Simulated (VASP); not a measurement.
# BiPt (P6_3/mmc) in VASP: settings compared

BiPt is run at these levels: PBEsol+D3(BJ), BLYP+D3(BJ); tasks: single point, relaxation of cell and atoms.

Program: VASP 6.6.1. These are calculated values, not measurements. Logs are shortened: lines on timing, memory, paths and dates and some standing lists are left out, and cuts for length are marked.

## 1. The cell of the first run

The structure is hexagonal, space group P6_3/mmc (No. 194). The conventional cell has a = 4.305 Å, b = 4.305 Å, c = 5.438 Å, α = 90.00°, β = 90.00°, γ = 120.00°. Within 3.7 Å of Bi (site symmetry -6m2) lie 6 Pt at 2.83 Å and 6 Bi at 3.68 Å. Pt (site symmetry -3m) has 2 Pt at 2.72 Å and 6 Bi at 2.83 Å within 3.6 Å.

## 2. Single point, PBEsol+D3(BJ)

Contents of INCAR:

```
SYSTEM = BiPt
PREC = Accurate
ENCUT = 520
EDIFF = 1E-6
ISMEAR = 0
SIGMA = 0.1
LREAL = .FALSE.
LASPH = .TRUE.
NELM = 100
ALGO = Fast
ISIF = 2
LWAVE = .FALSE.
LCHARG = .FALSE.
GGA = PS
IVDW = 12
NBANDS = 33
```

Contents of KPOINTS:

```
regular mesh
0
G
  9 9 6
  0 0 0
```

Contents of POSCAR:

```
BiPt
1.0
    4.3051054941      0.0000000000      0.0000000000
   -2.1525527470      3.7283307239      0.0000000000
    0.0000000000      0.0000000000      5.4375558358
Bi Pt
2 2
Direct
    0.3333333333      0.6666666667      0.2500000000
    0.6666666667      0.3333333333      0.7500000000
    0.0000000000      0.0000000000      0.5000000000
    0.0000000000      0.0000000000      0.0000000000
```

Potentials or basis: VASP PAW PBE potentials, release 64 (Bi_d, Pt).

The run is started by

```console
$ cat potpaw_PBE.64/Bi_d/POTCAR potpaw_PBE.64/Pt/POTCAR > POTCAR
$ mpirun -np 1 vasp_std > vasp.out
```

OUTCAR:

```text
SYSTEM = BiPt
   PREC = Accurate
   ENCUT = 520
   EDIFF = 1E-6
   ISMEAR = 0
   LREAL = .FALSE.
   LASPH = .TRUE.
   NELM = 100
   ISIF = 2
   GGA = PS
   IVDW = 12
 IVDW          = 12

 ion  position               nearest neighbor table
   1  0.333  0.667  0.250-   3 2.83   4 2.83   3 2.83   4 2.83   3 2.83   4 2.83   2 3.68   2 3.68
                             2 3.68   2 3.68   2 3.68   2 3.68
   2  0.667  0.333  0.750-   3 2.83   4 2.83   3 2.83   4 2.83   3 2.83   4 2.83   1 3.68   1 3.68
                             1 3.68   1 3.68   1 3.68   1 3.68
   3  0.000  0.000  0.500-   4 2.72   4 2.72   1 2.83   2 2.83   2 2.83   1 2.83   2 2.83   1 2.83

   4  0.000  0.000  0.000-   3 2.72   3 2.72   1 2.83   2 2.83   2 2.83   1 2.83   2 2.83   1 2.83

  LATTYP: Found a hexagonal cell.
 ALAT       =     4.3051054941
 C/A-ratio  =     1.2630482211

  Lattice vectors:

 A1 = (   4.3051054941,   0.0000000000,   0.0000000000)
 A2 = (  -2.1525527470,   3.7283307239,   0.0000000000)
 A3 = (   0.0000000000,   0.0000000000,   5.4375558358)

Analysis of symmetry for initial positions (statically):
=====================================================================
 Subroutine PRICEL returns:
 Original cell was already a primitive cell.

 Routine SETGRP: Setting up the symmetry group for a
 hexagonal supercell.

 Subroutine GETGRP returns: Found 24 space group operations
 (whereof 12 operations were pure point group operations)
 out of a pool of 24 trial point group operations.

The static configuration has the point symmetry D_3d.
 The point group associated with its full space group is D_6h.

Analysis of symmetry for dynamics (positions and initial velocities):
=====================================================================
 Subroutine PRICEL returns:
 Original cell was already a primitive cell.

 Routine SETGRP: Setting up the symmetry group for a
 hexagonal supercell.

 Subroutine GETGRP returns: Found 24 space group operations
 (whereof 12 operations were pure point group operations)
 out of a pool of 24 trial point group operations.

The dynamic configuration has the point symmetry D_3d.
 The point group associated with its full space group is D_6h.

 Subroutine INISYM returns: Found 24 space group operations
 (whereof 12 operations are pure point group operations),
 and found     1 'primitive' translations

----------------------------------------------------------------------------------------

                                     Primitive cell

  volume of cell :      87.2774

  direct lattice vectors                    reciprocal lattice vectors
     4.305105494  0.000000000  0.000000000     0.232282345  0.134108274  0.000000000
    -2.152552747  3.728330724  0.000000000     0.000000000  0.268216549  0.000000000
     0.000000000  0.000000000  5.437555836     0.000000000  0.000000000  0.183906158
[... 96 lines left out ...]
   POTIM  = 0.5000    time-step for ionic-motion
   TEBEG  =    0.0;   TEEND  =   0.0 temperature during run
   PSTRESS=    0.0 pullay stress
   NELECT =      50.0000    total number of electrons
   NUPDOWN=      -1.0000    fix difference up-down
   EMIN   =  10.00;   EMAX   =-10.00  energy-range for DOS
   EFERMI =   0.00;   METHOD = LEGACY
   ISMEAR =     0;   SIGMA  =   0.10  broadening in eV -4-tet -1-fermi 0-gaus
   EFERMI_NEDOS =   21; number of points for ismear=-14 and -15
   IALGO  =     68    algorithm
   IMIX   =      4    mixing-type and parameters
     AMIX     =   0.40;   BMIX     =  1.00
     AMIX_MAG =   1.60;   BMIX_MAG =  1.00
  volume/ion in A,a.u.               =      21.82       147.24
  Fermi-wavevector in a.u.,A,eV,Ry     =   1.359662  2.569388 25.152816  1.848680
  Thomas-Fermi vector in A             =   2.486390
   LORBIT       =      0    0 simple, 1 ext, 2 COOP (PROOUT), +10 PAW based schemes
   GGA     = PS    functional components
   LHFCALC =     F    Hartree Fock is set to
   AEXX    =    0.0000 exact exchange contribution
   IVDW    =    12    specifies the selected vdW correction
   LEPSILON=     F    determine dielectric tensor
   LRPA    =     F    only Hartree local field effects (RPA)
 non-spin polarized calculation
 RMM-DIIS sequential band-by-band and
 Gauss-broadening in eV      SIGMA  =   0.10
  energy-cutoff  :      520.00
  volume of cell :       87.28
 maximum number of plane-waves:      2373
   NGX = 17   NGY = 17   NGZ = 21

 number of electron      50.0000002 magnetization

 Free energy of the ion-electron system (eV)
  ---------------------------------------------------
  ext. energy  EPLUGINS =         0.00000000
  ---------------------------------------------------
  free energy    TOTEN  =       -23.54087284 eV

  energy without entropy =      -23.52842954  energy(sigma->0) =      -23.53465119

 E-fermi :   9.5499     XC(G=0): -11.7082

 val. band max:        9.5260658516   @ k =   0.2222   0.1111   0.1667
 cond. band min:       9.5669729280   @ k =   0.3333   0.0000   0.3333
 fundamental gap:      0.0409070764
 Fermi energy:         9.5498951061

 k-point     1 :       0.0000    0.0000    0.0000
  band No.  band energies     occupation
      1     -13.4059      2.00000
      2     -13.4059      2.00000
      3     -13.3590      2.00000
      4     -13.3590      2.00000
      5     -13.3577      2.00000
      6     -13.3473      2.00000
[... 853 lines left out ...]
     32      17.6773      0.00000
     33      18.1460      0.00000

 [... further k-points ...]

------------------------ aborting loop because EDIFF is reached ----------------------------------------

 Edisp (eV)   -2.51497

 E8    (eV) :    -1.7643

  FORCE on cell =-STRESS in cart. coord.  units (eV):
  Direction    XX          YY          ZZ          XY          YZ          ZX
  --------------------------------------------------------------------------------------
  -------------------------------------------------------------------------------------
  Total      -0.00900    -0.00900    -0.03348    -0.00000    -0.00000    -0.00000
  in kB      -0.16525    -0.16525    -0.61456    -0.00000    -0.00000    -0.00000
  external pressure =       -0.32 kB  Pullay stress =        0.00 kB

 VOLUME and BASIS-vectors are now :
 -----------------------------------------------------------------------------
  energy-cutoff  :      520.00
  volume of cell :       87.28
      direct lattice vectors                 reciprocal lattice vectors
     4.305105494  0.000000000  0.000000000     0.232282345  0.134108274  0.000000000
    -2.152552747  3.728330724  0.000000000     0.000000000  0.268216549  0.000000000
     0.000000000  0.000000000  5.437555836     0.000000000  0.000000000  0.183906158

 POSITION                                       TOTAL-FORCE (eV/Angst)
 -----------------------------------------------------------------------------------
     -0.00000      2.48555      1.35939        -0.000000      0.000000      0.000000
      2.15255      1.24278      4.07817        -0.000000      0.000000      0.000000
      0.00000      0.00000      2.71878         0.000000      0.000000      0.000000
      0.00000      0.00000      0.00000         0.000000      0.000000      0.000000
 -----------------------------------------------------------------------------------
    total drift:                               -0.000000      0.000000      0.000000

  FREE ENERGIE OF THE ION-ELECTRON SYSTEM (eV)
  ---------------------------------------------------
  free  energy   TOTEN  =       -26.0558439375 eV

  energy  without entropy=      -26.0434006357  energy(sigma->0) =      -26.04962229
```

It took 80 s on 1 thread of AMD EPYC 9R45 (Zen 5), shared host; peak memory 0.25 GiB.

Results:

| Quantity | Value |
| --- | --- |
| Free energy | -26.0558 eV |
| Pressure | 0.0 GPa |
| Band gap on the k mesh | zero (bands 25 and 26 overlap by 4.08 eV) |
| Dispersion energy per atom | -0.629 eV |

Caveat: the PAW data sets were made with another functional, which shifts forces and pressure a little; spin-orbit coupling is left out, which moves the levels of the heavy elements.

## 3. Single point, BLYP+D3(BJ)

This run uses another cell than the first one, of 22.96 Å³/atom.

Contents of INCAR:

```
AGGAC = 1.0 ; AGGAX = 1.0
ALDAC = 0.0 ; ALDAX = 1.0
ALGO = Fast ; EDIFF = 1E-6
ENCUT = 520 ; GGA = B5
ISIF = 2 ; ISMEAR = 0
IVDW = 12 ; LASPH = True
LCHARG = False ; LREAL = False
LWAVE = False ; NBANDS = 33
NELM = 80 ; PREC = Accurate
SIGMA = 0.1 ; VDW_A1 = 0.4298
VDW_A2 = 4.2359 ; VDW_S6 = 1.0
VDW_S8 = 2.6996
```

Contents of KPOINTS:

```
k-points
0
Gamma
  9 9 6
```

Contents of POSCAR:

```
BiPt
1.0
    4.3623795172      0.0000000000      0.0000000000
   -2.1811897586      3.7779314828      0.0000000000
    0.0000000000      0.0000000000      5.5723547574
Bi Pt
2 2
Direct
    0.3333333333      0.6666666667      0.2500000000
    0.6666666667      0.3333333333      0.7500000000
    0.0000000000      0.0000000000      0.5000000000
    0.0000000000      0.0000000000      0.0000000000
```

Potentials or basis: VASP PAW PBE potentials, release 64 (Bi_d, Pt).

The run is started by

```console
$ cat potpaw_PBE.64/Bi_d/POTCAR potpaw_PBE.64/Pt/POTCAR > POTCAR
$ mpirun -np 1 vasp_std > vasp.out
```

It took 1.8 min on 1 thread of AMD EPYC 9R45 (Zen 5), shared host; peak memory 0.26 GiB.

The run converged. Its results:

```yaml
Free_energy: -23.0428 eV
Pressure: 0.6 GPa
Band_gap_on_the_k_mesh: zero (bands 25 and 26 overlap by 3.83 eV)
Dispersion_energy_per_atom: -1.419 eV
```

Stress tensor (GPa, compression positive):
```
0.50 0.00 0.00
0.00 0.50 0.00
0.00 0.00 0.65
```

Levels at points of the mesh, in eV from the Fermi level:
```tsv
k point	band 21	band 22	band 23	band 24	band 25	band 26	band 27	band 28	band 29	band 30
(0.00, 0.00, 0.00)	-1.69	-1.69	0.32	0.32	0.95	1.65	2.58	2.71	3.41	3.41
(0.00, 0.00, 0.50)	-3.01	-3.01	-1.69	-1.69	2.38	2.38	2.38	2.38	4.67	4.67
```

Caveat: the dispersion term is far too large for a dense solid, which distorts pressure and volume; the PAW data sets were made with another functional, which shifts forces and pressure a little; spin-orbit coupling is left out, which moves the levels of the heavy elements.

## 4. Relaxation of cell and atoms, PBEsol+D3(BJ)

This run uses another cell than the first one, of 23.01 Å³/atom.

Contents of INCAR:

```
  ALGO = Fast
  EDIFF = 1E-6
  EDIFFG = -0.005
  ENCUT = 600
  GGA = PS
  IBRION = 2
  ISIF = 3
  ISMEAR = 0
  IVDW = 12
  LASPH = True
  LCHARG = False
  LREAL = False
  LWAVE = False
  NELM = 80
  NSW = 80
  PREC = Accurate
  SIGMA = 0.1
```

KPOINTS is that of step 3.

Contents of POSCAR:

```
BiPt
1.0
    4.3822965116      0.0000000000      0.0000000000
   -2.1911482558      3.7951801059      0.0000000000
    0.0000000000      0.0000000000      5.5342141200
Bi Pt
2 2
Direct
    0.3333333300      0.6666666700      0.2500000000
    0.6666666700      0.3333333300      0.7500000000
    0.0000000000      0.0000000000      0.5000000000
    0.0000000000      0.0000000000      0.0000000000
```

The run is started by

```console
$ cat potpaw_PBE.64/Bi_d/POTCAR potpaw_PBE.64/Pt/POTCAR > POTCAR
$ mpirun -np 1 vasp_std > vasp.out
```

It took 9.7 min on 1 thread of AMD EPYC 9R45 (Zen 5), shared host; peak memory 0.32 GiB.

It converged, with:

- Free energy: -26.0568 eV
- Relaxed volume: 21.83 Å³/atom
- Relaxed cell: a = 4.306 Å, b = 4.306 Å, c = 5.437 Å, α = 90.00°, β = 90.00°, γ = 120.00°
- Space group after relaxing (to 0.1 Å): P6_3/mmc (No. 194)
- Energy gained by relaxing: 24.7 meV/atom
- Ionic steps: 9
- Pressure after relaxing: 0.0 GPa
- Band gap on the k mesh: zero (bands 25 and 26 overlap by 4.08 eV)
- Dispersion energy per atom: -0.628 eV

Step by step:
```csv
step,energy change (eV),largest force (eV/Å),pressure (GPa),volume (Å³)
1,0.0000,0.0000,-6.33,92.04
2,0.1790,0.0000,13.93,80.45
3,-0.0985,0.0000,-0.16,87.44
4,-0.0986,0.0000,-0.03,87.35
5,-0.0985,0.0000,0.11,87.26
6,-0.0986,0.0000,-0.17,87.44
7,-0.0986,0.0000,-0.05,87.37
8,-0.0986,0.0000,-0.06,87.38
9,-0.0986,0.0000,-0.01,87.32
```

Final structure:
```
CELL_PARAMETERS angstrom
4.30644 0.00000 0.00000
-2.15322 3.72949 0.00000
0.00000 0.00000 5.43708
ATOMIC_POSITIONS crystal
Bi 0.33333 0.66667 0.25000
Bi 0.66667 0.33333 0.75000
Pt 0.00000 0.00000 0.50000
Pt 0.00000 0.00000 0.00000
```

Levels at points of the mesh, in eV from the Fermi level:
| k point | band 23 | band 24 | band 25 | band 26 | band 27 | band 28 |
| --- | --- | --- | --- | --- | --- | --- |
| (0.00, 0.00, 0.00) | 0.25 | 0.25 | 1.16 | 2.01 | 2.21 | 2.96 |
| (0.00, 0.00, 0.50) | -1.65 | -1.65 | 2.52 | 2.52 | 2.52 | 2.52 |

Caveat: the PAW data sets were made with another functional, which shifts forces and pressure a little; spin-orbit coupling is left out, which moves the levels of the heavy elements.

## 5. Relaxation of cell and atoms, BLYP+D3(BJ)

This run uses another cell than the first one, of 23.01 Å³/atom.

Contents of INCAR:

```
SYSTEM = BiPt
PREC = Accurate ; ENCUT = 600
EDIFF = 1E-6 ; ISMEAR = 0
SIGMA = 0.1 ; LREAL = .FALSE.
LASPH = .TRUE. ; NELM = 100
ALGO = Fast ; ISIF = 3
LWAVE = .FALSE. ; LCHARG = .FALSE.
GGA = B5 ; ALDAX = 1.0
AGGAX = 1.0 ; AGGAC = 1.0
ALDAC = 0.0 ; IVDW = 12
VDW_S6 = 1.0 ; VDW_S8 = 2.6996
VDW_A1 = 0.4298 ; VDW_A2 = 4.2359
IBRION = 2 ; NSW = 80
EDIFFG = -0.005
```

Contents of KPOINTS:

```
Automatic mesh
0
G
  9 9 6
  0 0 0
```

POSCAR is that of step 4.

The run is started by

```console
$ cat potpaw_PBE.64/Bi_d/POTCAR potpaw_PBE.64/Pt/POTCAR > POTCAR
$ mpirun -np 1 vasp_std > vasp.out
```

It took 11 min on 1 thread of AMD EPYC 9R45 (Zen 5), shared host; peak memory 0.32 GiB.

The run converged. Its results:

| Property | Result |
| --- | --- |
| Free energy | -23.0434 eV |
| Relaxed volume | 23.08 Å³/atom |
| Relaxed cell | a = 4.369 Å, b = 4.369 Å, c = 5.586 Å, α = 90.00°, β = 90.00°, γ = 120.00° |
| Space group after relaxing (to 0.1 Å) | P6_3/mmc (No. 194) |
| Energy gained by relaxing | 0.8 meV/atom |
| Ionic steps | 9 |
| Pressure after relaxing | 0.0 GPa |
| Band gap on the k mesh | zero (bands 25 and 26 overlap by 3.81 eV) |
| Dispersion energy per atom | -1.411 eV |

Step by step:
```
step  energy change (eV)  largest force (eV/Å)  pressure (GPa)  volume (Å³)
   1              0.0000                0.0000            0.46        92.04
   2             -0.0016                0.0000           -0.73        92.93
   3             -0.0021                0.0000           -0.31        92.62
   4             -0.0031                0.0000            0.03        92.31
   5             -0.0031                0.0000            0.03        92.29
   6             -0.0031                0.0000            0.03        92.28
   7             -0.0031                0.0000            0.07        92.27
   8             -0.0031                0.0000           -0.09        92.40
   9             -0.0031                0.0000           -0.01        92.33
```

Final structure:
```cif
data_structure
_symmetry_space_group_name_H-M 'P 1'
_symmetry_Int_Tables_number 1
_cell_length_a 4.3687
_cell_length_b 4.3687
_cell_length_c 5.5857
_cell_angle_alpha 90.000
_cell_angle_beta 90.000
_cell_angle_gamma 120.000
_cell_volume 92.33
loop_
_atom_site_label
_atom_site_type_symbol
_atom_site_fract_x
_atom_site_fract_y
_atom_site_fract_z
_atom_site_occupancy
Bi1 Bi 0.33333 0.66667 0.25000 1
Bi2 Bi 0.66667 0.33333 0.75000 1
Pt1 Pt 0.00000 0.00000 0.50000 1
Pt2 Pt 0.00000 0.00000 0.00000 1
```

Levels at points of the mesh, in eV from the Fermi level:
| k point | band 21 | band 22 | band 23 | band 24 | band 25 | band 26 | band 27 | band 28 | band 29 | band 30 |
| --- | --- | --- | --- | --- | --- | --- | --- | --- | --- | --- |
| (0.00, 0.00, 0.00) | -1.68 | -1.68 | 0.33 | 0.33 | 0.94 | 1.62 | 2.59 | 2.69 | 3.39 | 3.39 |
| (0.00, 0.00, 0.50) | -2.98 | -2.98 | -1.69 | -1.69 | 2.37 | 2.37 | 2.37 | 2.37 | 4.64 | 4.64 |

Caveat: the dispersion term is far too large for a dense solid, which distorts pressure and volume; the PAW data sets were made with another functional, which shifts forces and pressure a little; spin-orbit coupling is left out, which moves the levels of the heavy elements.

## 6. Overview

| task | level | cell | cutoff (eV) | gap on the mesh (eV) | pressure (GPa) | relaxed volume (Å³/atom) |
| --- | --- | --- | --- | --- | --- | --- |
| single point | PBEsol+D3(BJ) | a = 4.305, b = 4.305, c = 5.438 Å, angles 90.0, 90.0, 120.0°, 4 atoms | 520 | none | 0.0 | - |
| single point | BLYP+D3(BJ) | a = 4.362, b = 4.362, c = 5.572 Å, angles 90.0, 90.0, 120.0°, 4 atoms | 520 | none | 0.6 | - |
| relaxation of cell and atoms | PBEsol+D3(BJ) | relaxed from a = 4.382, b = 4.382, c = 5.534 Å, angles 90.0, 90.0, 120.0°, 4 atoms | 600 | none | 0.0 | 21.83 |
| relaxation of cell and atoms | BLYP+D3(BJ) | relaxed from a = 4.382, b = 4.382, c = 5.534 Å, angles 90.0, 90.0, 120.0°, 4 atoms | 600 | none | 0.0 | 23.08 |

Alike in all rows: potentials or basis VASP PAW PBE potentials, release 64 (Bi_d, Pt); no spin polarisation; k mesh 9 × 9 × 6; smearing gaussian 0.1 eV.

Caveats: the PAW data sets were made with another functional, which shifts forces and pressure a little; spin-orbit coupling is left out, which moves the levels of the heavy elements; the dispersion term is far too large for a dense solid, which distorts pressure and volume (at least some runs).

Total energies depend on the potentials used, so only differences within one code and one set of settings carry meaning.

The gap in the log of VASP goes by the Fermi energy; the results here count the filled bands.